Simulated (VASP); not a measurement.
# YSi2 (P6/mmm) in VASP: notebook

Runs on YSi2. Level: r2SCAN. Tasks: relaxation of cell and atoms, single point.

Everything below comes from runs of VASP 6.6.1. Logs are shortened: lines on timing, memory, paths and dates and some standing lists are left out, and cuts for length are marked.

### Step 1. The cell of the first run

The structure is hexagonal, space group P6/mmm (No. 191). The conventional cell has a = 4.075 Å, b = 4.075 Å, c = 3.990 Å, α = 90.00°, β = 90.00°, γ = 120.00°. Within 4.1 Å of Y (site symmetry 6/mmm) lie 12 Si at 3.08 Å and 8 Y at 3.99 to 4.08 Å. Within 3.1 Å of Si (site symmetry -6m2) lie 3 Si at 2.35 Å and 6 Y at 3.08 Å.

### Step 2. Relaxation of cell and atoms, r2SCAN

Input file POSCAR:

```
YSi2
1.0
    4.0754858600      0.0000000000      0.0000000000
   -2.0377429300      3.5294742900      0.0000000000
    0.0000000000      0.0000000000      3.9901327200
Y Si
1 2
Direct
    0.0000000000      0.0000000000      0.0000000000
    0.3333333300      0.6666666700      0.5000000000
    0.6666666700      0.3333333300      0.5000000000
```

Input file INCAR.step1:

```
SYSTEM = YSi2
ALGO = Normal ; EDIFF = 1E-4
ENCUT = 600 ; GGA = PE
ISMEAR = 0 ; LASPH = .True.
LCHARG = .False. ; LREAL = .False.
LWAVE = .True. ; NELM = 100
PREC = Accurate ; SIGMA = 0.1
```

Input file INCAR.step2:

```
SYSTEM = YSi2
ALGO = Normal ; EDIFF = 1E-6
EDIFFG = -0.002 ; ENCUT = 600
IBRION = 2 ; ISIF = 3
ISMEAR = 0 ; ISTART = 1
LASPH = .True. ; LCHARG = .False.
LMIXTAU = .True. ; LREAL = .False.
LWAVE = .False. ; METAGGA = R2SCAN
NELM = 100 ; NSW = 100
PREC = Accurate ; SIGMA = 0.1
```

Input file KPOINTS:

```
k-points
0
Gamma
  12 12 10
  0 0 0
```

Potentials or basis: VASP PAW PBE potentials, release 64 (Y_sv, Si).

Started as:

```console
$ cat potpaw_PBE.64/Y_sv/POTCAR potpaw_PBE.64/Si/POTCAR > POTCAR
$ cp INCAR.step1 INCAR
$ mpirun -np 1 vasp_std > vasp.out
$ cp INCAR.step2 INCAR
$ mpirun -np 1 vasp_std > vasp.out
```

OUTCAR:

```text
SYSTEM = YSi2
   EDIFF = 1E-6
   EDIFFG = -0.002
   ENCUT = 600
   IBRION = 2
   ISIF = 3
   ISMEAR = 0
   ISTART = 1
   LASPH = .True.
   LREAL = .False.
   METAGGA = R2SCAN
   NELM = 100
   NSW = 100
   PREC = Accurate

 ion  position               nearest neighbor table
   1  0.000  0.000  0.000-   2 3.08   3 3.08   2 3.08   3 3.08   3 3.08   3 3.08   2 3.08   2 3.08
                             3 3.08   3 3.08   2 3.08   2 3.08
   2  0.333  0.667  0.500-   3 2.35   3 2.35   3 2.35   1 3.08   1 3.08   1 3.08   1 3.08   1 3.08
                             1 3.08
   3  0.667  0.333  0.500-   2 2.35   2 2.35   2 2.35   1 3.08   1 3.08   1 3.08   1 3.08   1 3.08
                             1 3.08

  LATTYP: Found a hexagonal cell.
 ALAT       =     4.0754858600
 C/A-ratio  =     0.9790569412

  Lattice vectors:

 A1 = (   4.0754858600,   0.0000000000,   0.0000000000)
 A2 = (  -2.0377429300,   3.5294742900,   0.0000000000)
 A3 = (   0.0000000000,   0.0000000000,   3.9901327200)

Analysis of symmetry for initial positions (statically):
=====================================================================
 Subroutine PRICEL returns:
 Original cell was already a primitive cell.

 Routine SETGRP: Setting up the symmetry group for a
 hexagonal supercell.

 Subroutine GETGRP returns: Found 24 space group operations
 (whereof 24 operations were pure point group operations)
 out of a pool of 24 trial point group operations.

The static configuration has the point symmetry D_6h.

Analysis of symmetry for dynamics (positions and initial velocities):
=====================================================================
 Subroutine PRICEL returns:
 Original cell was already a primitive cell.

 Routine SETGRP: Setting up the symmetry group for a
 hexagonal supercell.

 Subroutine GETGRP returns: Found 24 space group operations
 (whereof 24 operations were pure point group operations)
 out of a pool of 24 trial point group operations.

The dynamic configuration has the point symmetry D_6h.

 Subroutine INISYM returns: Found 24 space group operations
 (whereof 24 operations are pure point group operations),
 and found     1 'primitive' translations

----------------------------------------------------------------------------------------

                                     Primitive cell

  volume of cell :      57.3954

  direct lattice vectors                    reciprocal lattice vectors
     4.075485860  0.000000000  0.000000000     0.245369518  0.141664157  0.000000000
    -2.037742930  3.529474290  0.000000000     0.000000000  0.283328314  0.000000000
     0.000000000  0.000000000  3.990132720     0.000000000  0.000000000  0.250618230

  length of vectors
     4.075485860  4.075485862  3.990132720     0.283328314  0.283328314  0.250618230

  position of ions in fractional coordinates (direct lattice)
     0.000000000  0.000000000  0.000000000
     0.333333330  0.666666670  0.500000000
     0.666666670  0.333333330  0.500000000

  ion indices of the primitive-cell ions
   primitive index   ion index
                 1           1
                 2           2
                 3           3

----------------------------------------------------------------------------------------

 KPOINTS: k-points

Automatic generation of k-mesh.
 Grid dimensions read from file:
 generate k-points for:   12   12   10

 Generating k-lattice:

  Cartesian coordinates                     Fractional coordinates (reciprocal lattice)
     0.020447460  0.011805346  0.000000000     0.083333333  0.000000000  0.000000000
     0.000000000  0.023610693  0.000000000     0.000000000  0.083333333  0.000000000
     0.000000000  0.000000000  0.025061823     0.000000000  0.000000000  0.100000000

  Length of vectors
     0.023610693  0.023610693  0.025061823

  Shift w.r.t. Gamma in fractional coordinates (k-lattice)
     0.000000000  0.000000000  0.000000000

 Subroutine IBZKPT returns following result:
 ===========================================

 Found    114 irreducible k-points:

 Following reciprocal coordinates:
            Coordinates               Weight
  0.000000  0.000000  0.000000      1.000000
  0.083333  0.000000  0.000000      6.000000
  0.166667  0.000000  0.000000      6.000000
  0.250000  0.000000  0.000000      6.000000
  0.333333  0.000000  0.000000      6.000000
  0.416667  0.000000  0.000000      6.000000
[... 16 lines left out ...]
  0.250000  0.000000  0.100000     12.000000
  0.333333  0.000000  0.100000     12.000000
 [... further k-points ...]
   k-points           NKPTS =    114   k-points in BZ     NKDIM =    114   number of bands    NBANDS=     13
   number of dos      NEDOS =    301   number of ions     NIONS =      3
   total plane-waves  NPLWV =  41472
   dimension x,y,z NGX =    36 NGY =   36 NGZ =   32
   dimension x,y,z NGXF=    72 NGYF=   72 NGZF=   64
   ions per type =               1   2
   NGX,Y,Z   is equivalent  to a cutoff of  14.69, 14.69, 13.33 a.u.
   NGXF,Y,Z  is equivalent  to a cutoff of  29.37, 29.37, 26.67 a.u.
 SYSTEM =  YSi2
   PREC   = accura    normal or accurate (medium, high low for compatibility)
   ISTART =      1    job   : 0-new  1-cont  2-samecut
   ICHARG =      0    charge: 1-file 2-atom 10-const
   ISPIN  =      1    spin polarized calculation?
   LNONCOLLINEAR =      F non collinear calculations
   LSORBIT =      F    spin-orbit coupling
   LASPH  =      T    aspherical Exc in radial PAW
   ENCUT  =  600.0 eV  44.10 Ry    6.64 a.u.   8.14  8.14  7.97*2*pi/ulx,y,z
   NELM   =    100;   NELMIN=  2; NELMDL=  0     # of ELM steps
   EDIFF  = 0.1E-05   stopping-criterion for ELM
   LREAL  =      F    real-space projection
   EDIFFG = -.2E-02   stopping-criterion for IOM
   NSW    =    100    number of steps for IOM
   IBRION =      2    ionic relax: 0-MD 1-quasi-New 2-CG
   NFREE  =      1    steps in history (QN), initial steepest desc. (CG)
   ISIF   =      3    stress and relaxation
   ISYM   =      2    0-nonsym 1-usesym 2-fastsym
   POTIM  = 0.5000    time-step for ionic-motion
   TEBEG  =    0.0;   TEEND  =   0.0 temperature during run
   PSTRESS=    0.0 pullay stress
   NELECT =      19.0000    total number of electrons
   NUPDOWN=      -1.0000    fix difference up-down
   EMIN   =  10.00;   EMAX   =-10.00  energy-range for DOS
   EFERMI =   0.00;   METHOD = LEGACY
   ISMEAR =     0;   SIGMA  =   0.10  broadening in eV -4-tet -1-fermi 0-gaus
   EFERMI_NEDOS =   21; number of points for ismear=-14 and -15
   IALGO  =     38    algorithm
   IMIX   =      4    mixing-type and parameters
     AMIX     =   0.40;   BMIX     =  1.00
     AMIX_MAG =   1.60;   BMIX_MAG =  1.00
  volume/ion in A,a.u.               =      19.13       129.11
  Fermi-wavevector in a.u.,A,eV,Ry     =   1.132488  2.140093 17.449881  1.282530
  Thomas-Fermi vector in A             =   2.269190
   LORBIT       =      0    0 simple, 1 ext, 2 COOP (PROOUT), +10 PAW based schemes
   METAGGA = R2SCAN    functional components
   LHFCALC =     F    Hartree Fock is set to
   AEXX    =    0.0000 exact exchange contribution
   IVDW    =     0    specifies the selected vdW correction
   LEPSILON=     F    determine dielectric tensor
   LRPA    =     F    only Hartree local field effects (RPA)
 conjugate gradient relaxation of ions
 non-spin polarized calculation
 Gauss-broadening in eV      SIGMA  =   0.10
  energy-cutoff  :      600.00
  volume of cell :       57.40
 maximum number of plane-waves:      1938
 NGX is ok and might be reduce to    36
   NGX = 17   NGY = 17   NGZ = 15

--------------------------------------- Ionic step        1  -------------------------------------------

 number of electron      19.0000001 magnetization

 Free energy of the ion-electron system (eV)
  ---------------------------------------------------
  ext. energy  EPLUGINS =         0.00000000
  ---------------------------------------------------
  free energy    TOTEN  =       -39.50273135 eV

  energy without entropy =      -39.49513105  energy(sigma->0) =      -39.49893120

------------------------ aborting loop because EDIFF is reached ----------------------------------------

  FORCE on cell =-STRESS in cart. coord.  units (eV):
  Direction    XX          YY          ZZ          XY          YZ          ZX
  --------------------------------------------------------------------------------------
  -------------------------------------------------------------------------------------
  Total       -0.1002136     -0.1002136      0.0445234     -0.0000000     -0.0000000      0.0000000
  in kB       -2.7974368     -2.7974368      1.2428596     -0.0000000     -0.0000000      0.0000000
  external PRESSURE =      -1.4506713 kB  Pullay stress =       0.0000000 kB
[... 96 lines left out ...]
  energy  without entropy=      -39.4953016397  energy(sigma->0) =      -39.49909944

--------------------------------------- Ionic step        4  -------------------------------------------

 number of electron      19.0000001 magnetization

 Free energy of the ion-electron system (eV)
  ---------------------------------------------------
  ext. energy  EPLUGINS =         0.00000000
  ---------------------------------------------------
  free energy    TOTEN  =       -39.50294102 eV

  energy without entropy =      -39.49540533  energy(sigma->0) =      -39.49917317

 E-fermi :   7.1879     XC(G=0): -11.1594

 val. band max:        7.1741462142   @ k =   0.2500   0.0000   0.3000
 cond. band min:       7.1964433006   @ k =   0.0833   0.0000   0.2000
 fundamental gap:      0.0222970864
 Fermi energy:         7.1879337916

 k-point     1 :       0.0000    0.0000    0.0000
  band No.  band energies     occupation
      1     -37.1531      2.00000
      2     -16.4955      2.00000
      3     -16.4780      2.00000
      4     -16.4780      2.00000
      5      -5.6671      2.00000
      6       3.5446      2.00000
      7       3.5446      2.00000
      8       4.6040      2.00000
      9       5.7893      2.00000
     10       6.0445      2.00000
     11       8.1943      0.00000
     12       8.1943      0.00000
     13       9.9214      0.00000
[... 353 lines left out ...]
 k-point    24 :       0.3333    0.0000    0.1000
  band No.  band energies     occupation
      1     -37.1449      2.00000
      2     -16.6083      2.00000
      3     -16.5053      2.00000
      4     -16.4897      2.00000
      5      -4.2489      2.00000
      6      -0.4641      2.00000
      7       3.0129      2.00000
      8       4.2181      2.00000
      9       4.9467      2.00000
     10       7.9631      0.00000
     11       8.8193      0.00000
     12       8.8290      0.00000
     13      10.1183      0.00000

 [... further k-points ...]

------------------------ aborting loop because EDIFF is reached ----------------------------------------

  FORCE on cell =-STRESS in cart. coord.  units (eV):
  Direction    XX          YY          ZZ          XY          YZ          ZX
  --------------------------------------------------------------------------------------
  -------------------------------------------------------------------------------------
  Total        0.0008430      0.0008430      0.0056568      0.0000000     -0.0000000      0.0000000
  in kB        0.0235628      0.0235628      0.1581212      0.0000000     -0.0000000      0.0000000
  external PRESSURE =       0.0684156 kB  Pullay stress =       0.0000000 kB
[... 18 lines left out ...]
  FREE ENERGIE OF THE ION-ELECTRON SYSTEM (eV)
  ---------------------------------------------------
  free  energy   TOTEN  =       -39.5029410160 eV

  energy  without entropy=      -39.4954053320  energy(sigma->0) =      -39.49917317

 reached required accuracy - stopping structural energy minimisation
```

Wall time 5.9 min (1 thread of Intel Xeon 6975P-C (Granite Rapids), shared host); peak memory 0.31 GiB.

Results:

- Free energy: -39.5029 eV
- Relaxed volume: 19.11 Å³/atom
- Relaxed cell: a = 4.069 Å, b = 4.069 Å, c = 3.998 Å, α = 90.00°, β = 90.00°, γ = 120.00°
- Space group after relaxing (to 0.1 Å): P6/mmm (No. 191)
- Energy gained by relaxing: 0.1 meV/atom
- Ionic steps: 4
- Pressure after relaxing: 0.0 GPa
- Band gap on the k mesh: zero (an odd number of electrons rules out a gap without spin polarisation)

Step by step:
```csv
step,energy change (eV),largest force (eV/Å),pressure (GPa),volume (Å³)
1,0.0000,0.0000,-0.15,57.40
2,-0.0002,0.0000,0.11,57.25
3,-0.0002,0.0000,0.09,57.26
4,-0.0002,0.0000,0.01,57.32
```

Final structure:
```cif
data_structure
_symmetry_space_group_name_H-M 'P 1'
_symmetry_Int_Tables_number 1
_cell_length_a 4.0688
_cell_length_b 4.0688
_cell_length_c 3.9978
_cell_angle_alpha 90.000
_cell_angle_beta 90.000
_cell_angle_gamma 120.000
_cell_volume 57.32
loop_
_atom_site_label
_atom_site_type_symbol
_atom_site_fract_x
_atom_site_fract_y
_atom_site_fract_z
_atom_site_occupancy
Y1 Y 0.00000 0.00000 0.00000 1
Si1 Si 0.33333 0.66667 0.50000 1
Si2 Si 0.66667 0.33333 0.50000 1
```

Caveat: the PAW data sets were made with another functional, which shifts forces and pressure a little.

### Step 3. Single point, r2SCAN

POSCAR is that of step 2.

Input file INCAR.step1:

```
SYSTEM = YSi2
PREC = Accurate
ENCUT = 520
ISMEAR = 0
SIGMA = 0.1
LREAL = .False.
LASPH = .True.
NELM = 100
NBANDS = 16
GGA = PE
ALGO = Normal
EDIFF = 1E-4
LWAVE = .True.
LCHARG = .False.
```

Input file INCAR.step2:

```
SYSTEM = YSi2
PREC = Accurate
ENCUT = 520
EDIFF = 1E-7
ISMEAR = 0
SIGMA = 0.1
LREAL = .False.
LASPH = .True.
NELM = 100
ALGO = Normal
ISIF = 2
LWAVE = .False.
LCHARG = .False.
METAGGA = R2SCAN
LMIXTAU = .True.
NBANDS = 16
ISTART = 1
```

Input file KPOINTS:

```
Automatic mesh
0
Gamma
  6 6 4
  0 0 0
```

Potentials or basis: VASP PAW PBE potentials, release 64 (Y_sv, Si).

Started as:

```console
$ cat potpaw_PBE.64/Y_sv/POTCAR potpaw_PBE.64/Si/POTCAR > POTCAR
$ cp INCAR.step1 INCAR
$ mpirun -np 1 vasp_std > vasp.out
$ cp INCAR.step2 INCAR
$ mpirun -np 1 vasp_std > vasp.out
```

It took 38 s on 1 thread of Intel Xeon 6975P-C (Granite Rapids), shared host; peak memory 0.19 GiB.

It converged, with:

```
Free energy            : -39.5236 eV
Pressure               : -0.4 GPa
Band gap on the k mesh : zero (an odd number of electrons rules out a gap without spin polarisation)
```

Stress tensor (GPa, compression positive):
```
-1.39  0.00  0.00
 0.00 -1.39  0.00
 0.00  0.00  1.52
```

Levels at points of the mesh, in eV from the Fermi level:
```csv
k point,band 6,band 7,band 8,band 9,band 10,band 11,band 12,band 13,band 14,band 15
"(0.00, 0.00, 0.00)",-3.76,-3.76,-2.64,-1.47,-1.28,0.87,0.87,2.65,2.65,3.89
"(0.50, 0.00, 0.00)",-9.37,-4.39,-2.84,-2.73,0.70,1.58,2.89,3.06,3.16,3.57
"(0.00, 0.00, 0.50)",-6.48,-2.89,-2.89,-1.29,-1.29,-0.11,0.66,0.66,2.45,3.42
"(0.50, 0.00, 0.50)",-8.35,-4.97,-3.67,-3.61,-0.55,3.63,3.77,4.16,4.23,4.36
```

Caveat: the k points lie up to 0.39 Å⁻¹ apart, too coarse for converged energies and pressures of a metal; the PAW data sets were made with another functional, which shifts forces and pressure a little.
